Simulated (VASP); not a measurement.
# Si (P6_3/mmc) in VASP: a series of runs, part 2 of 3

VASP 6.6.1. Earlier steps stand in the parts before.

**3. Single point, PBEsol**

INCAR

```
PREC = Accurate
ENCUT = 520
EDIFF = 1E-6
ISMEAR = -1
SIGMA = 0.1
LREAL = False
LASPH = True
NELM = 100
ALGO = Normal
ISIF = 2
LWAVE = False
LCHARG = False
GGA = PS
NBANDS = 11
```

KPOINTS

```
regular mesh
0
Gamma
  13 13 7
```

POSCAR

```
Si
1.0
    2.6689473654      0.0000000000      0.0000000000
   -1.3344736827      2.3113762198      0.0000000000
    0.0000000000      0.0000000000      4.4868377477
Si
2
Direct
    0.3333333333      0.6666666667      0.2500000000
    0.6666666667      0.3333333333      0.7500000000
```

Potentials or basis: VASP PAW PBE potentials, release 64 (Si).

Command:

```console
cat potpaw_PBE.64/Si/POTCAR > POTCAR
mpirun -np 1 vasp_std > vasp.out
```

OUTCAR:

```text
PREC = Accurate
   ENCUT = 520
   EDIFF = 1E-6
   ISMEAR = -1
   LREAL = False
   LASPH = True
   NELM = 100
   ISIF = 2
   GGA = PS

 ion  position               nearest neighbor table
   1  0.333  0.667  0.250-   2 2.72   2 2.72   2 2.72   2 2.72   2 2.72   2 2.72
   2  0.667  0.333  0.750-   1 2.72   1 2.72   1 2.72   1 2.72   1 2.72   1 2.72

  LATTYP: Found a hexagonal cell.
 ALAT       =     2.6689473654
 C/A-ratio  =     1.6811263519

  Lattice vectors:

 A1 = (   2.6689473654,   0.0000000000,   0.0000000000)
 A2 = (  -1.3344736827,   2.3113762198,   0.0000000000)
 A3 = (   0.0000000000,   0.0000000000,   4.4868377477)

Analysis of symmetry for initial positions (statically):
=====================================================================
 Subroutine PRICEL returns:
 Original cell was already a primitive cell.

 Routine SETGRP: Setting up the symmetry group for a
 hexagonal supercell.

 Subroutine GETGRP returns: Found 24 space group operations
 (whereof 12 operations were pure point group operations)
 out of a pool of 24 trial point group operations.

The static configuration has the point symmetry D_3d.
 The point group associated with its full space group is D_6h.

Analysis of symmetry for dynamics (positions and initial velocities):
=====================================================================
 Subroutine PRICEL returns:
 Original cell was already a primitive cell.

 Routine SETGRP: Setting up the symmetry group for a
 hexagonal supercell.

 Subroutine GETGRP returns: Found 24 space group operations
 (whereof 12 operations were pure point group operations)
 out of a pool of 24 trial point group operations.

The dynamic configuration has the point symmetry D_3d.
 The point group associated with its full space group is D_6h.

 Subroutine INISYM returns: Found 24 space group operations
 (whereof 12 operations are pure point group operations),
 and found     1 'primitive' translations
[... 120 lines left out ...]
   GGA     = PS    functional components
   LHFCALC =     F    Hartree Fock is set to
   AEXX    =    0.0000 exact exchange contribution
   IVDW    =     0    specifies the selected vdW correction
   LEPSILON=     F    determine dielectric tensor
   LRPA    =     F    only Hartree local field effects (RPA)
 non-spin polarized calculation
  energy-cutoff  :      520.00
  volume of cell :       27.68
 maximum number of plane-waves:       764
 NGX is ok and might be reduce to    20
   NGX =  9   NGY =  9   NGZ = 17

 number of electron       8.0000001 magnetization

 Free energy of the ion-electron system (eV)
  ---------------------------------------------------
  ext. energy  EPLUGINS =         0.00000000
  ---------------------------------------------------
  free energy    TOTEN  =       -10.74643978 eV

  energy without entropy =      -10.72355174  energy(sigma->0) =      -10.73499576

 E-fermi :  10.7081     XC(G=0): -11.4252

 val. band max:       10.7023773375   @ k =   0.3846   0.1538   0.0000
 cond. band min:      10.8608384078   @ k =   0.3077   0.1538   0.2857
 fundamental gap:      0.1584610703
 Fermi energy:        10.7081282707

 k-point     1 :       0.0000    0.0000    0.0000
  band No.  band energies     occupation
      1      -4.1549      2.00000
      2       2.5671      2.00000
      3       3.3377      2.00000
      4      19.6902      0.00000
      5      19.6902      0.00000
      6      20.9725      0.00000
      7      20.9725      0.00000
      8      21.7798      0.00000
      9      21.8951      0.00000
     10      24.1205      0.00000
     11      24.9470      0.00000
[... 309 lines left out ...]
 k-point    24 :       0.1538   -0.0000    0.1429
  band No.  band energies     occupation
      1      -3.3651      2.00000
      2       1.6849      2.00000
      3       5.7225      2.00000
      4      14.5332      0.00000
      5      17.3458      0.00000
      6      18.8822      0.00000
      7      19.0393      0.00000
      8      20.4299      0.00000
      9      21.4295      0.00000
     10      22.7911      0.00000
     11      24.7549      0.00000

 [... further k-points ...]

------------------------ aborting loop because EDIFF is reached ----------------------------------------

  FORCE on cell =-STRESS in cart. coord.  units (eV):
  Direction    XX          YY          ZZ          XY          YZ          ZX
  --------------------------------------------------------------------------------------
  -------------------------------------------------------------------------------------
  Total        0.1976016      0.1976016      0.1977196     -0.0000000      0.0000000     -0.0000000
  in kB       11.4379972     11.4379972     11.4448279     -0.0000000      0.0000000     -0.0000000
  external PRESSURE =      11.4402741 kB  Pullay stress =       0.0000000 kB

 VOLUME and BASIS-vectors are now :
 -----------------------------------------------------------------------------
  energy-cutoff  :      520.00
  volume of cell :       27.68
      direct lattice vectors                 reciprocal lattice vectors
     2.668947365  0.000000000  0.000000000     0.374679551  0.216321340  0.000000000
    -1.334473683  2.311376220  0.000000000     0.000000000  0.432642679  0.000000000
     0.000000000  0.000000000  4.486837748     0.000000000  0.000000000  0.222874117

 POSITION                                       TOTAL-FORCE (eV/Angst)
 -----------------------------------------------------------------------------------
     -0.00000      1.54092      1.12171         0.000000      0.000000      0.000000
      1.33447      0.77046      3.36513        -0.000000     -0.000000      0.000000
 -----------------------------------------------------------------------------------
    total drift:                               -0.000000      0.000000     -0.000000

  FREE ENERGIE OF THE ION-ELECTRON SYSTEM (eV)
  ---------------------------------------------------
  free  energy   TOTEN  =       -10.7464397753 eV

  energy  without entropy=      -10.7235517440  energy(sigma->0) =      -10.73499576
```

OSZICAR:

```text
N       E                     dE             d eps       ncg     rms          rms(c)
DAV:   1     0.450841435961E+01    0.45084E+01   -0.35027E+03  1848   0.623E+02
DAV:   2    -0.103972631011E+02   -0.14906E+02   -0.14213E+02  2432   0.833E+01
DAV:   3    -0.107980414984E+02   -0.40078E+00   -0.39883E+00  2523   0.112E+01
DAV:   4    -0.107992655825E+02   -0.12241E-02   -0.12240E-02  2214   0.764E-01
DAV:   5    -0.107992701379E+02   -0.45553E-05   -0.45544E-05  2358   0.431E-02    0.425E+00
DAV:   6    -0.107652911377E+02    0.33979E-01   -0.95121E-03  2123   0.449E-01    0.234E+00
DAV:   7    -0.107465801602E+02    0.18711E-01   -0.17434E-02  2078   0.605E-01    0.148E-01
DAV:   8    -0.107464399797E+02    0.14018E-03   -0.19089E-04  2699   0.934E-02    0.221E-02
DAV:   9    -0.107464397753E+02    0.20434E-06   -0.18542E-06  2209   0.799E-03
   1 F= -.10746440E+02 E0= -.10734996E+02  d E =-.228880E-01
```

stdout:

```text
POSCAR found type information on POSCAR Si
 POSCAR found :  1 types and       2 ions
 scaLAPACK will be used
 -----------------------------------------------------------------------------
|                                                                             |
|                                                                             |
|     You enforced a specific xc type in the INCAR file but a different       |
|     I HOPE YOU KNOW WHAT YOU ARE DOING!                                     |
|                                                                             |
 -----------------------------------------------------------------------------

 LDA part: xc-table for (Slater+PW92), standard interpolation
 POSCAR, INCAR and KPOINTS ok, starting setup
 FFT: planning ... GRIDC
 FFT: planning ... GRID_SOFT
 FFT: planning ... GRID
 WAVECAR not read
 entering main loop
```

Run time: 7.1 s. Hardware: 1 thread of Intel Xeon 6975P-C (Granite Rapids), shared host; peak memory 0.14 GiB.

Results:

```yaml
Free_energy: -10.7464 eV
Pressure: 1.1 GPa
Band_gap_on_the_k_mesh: none (metal or under the smearing width)
```

Caveat: the PAW data sets were made with another functional, which shifts forces and pressure a little.

[end of part 2 of 3]
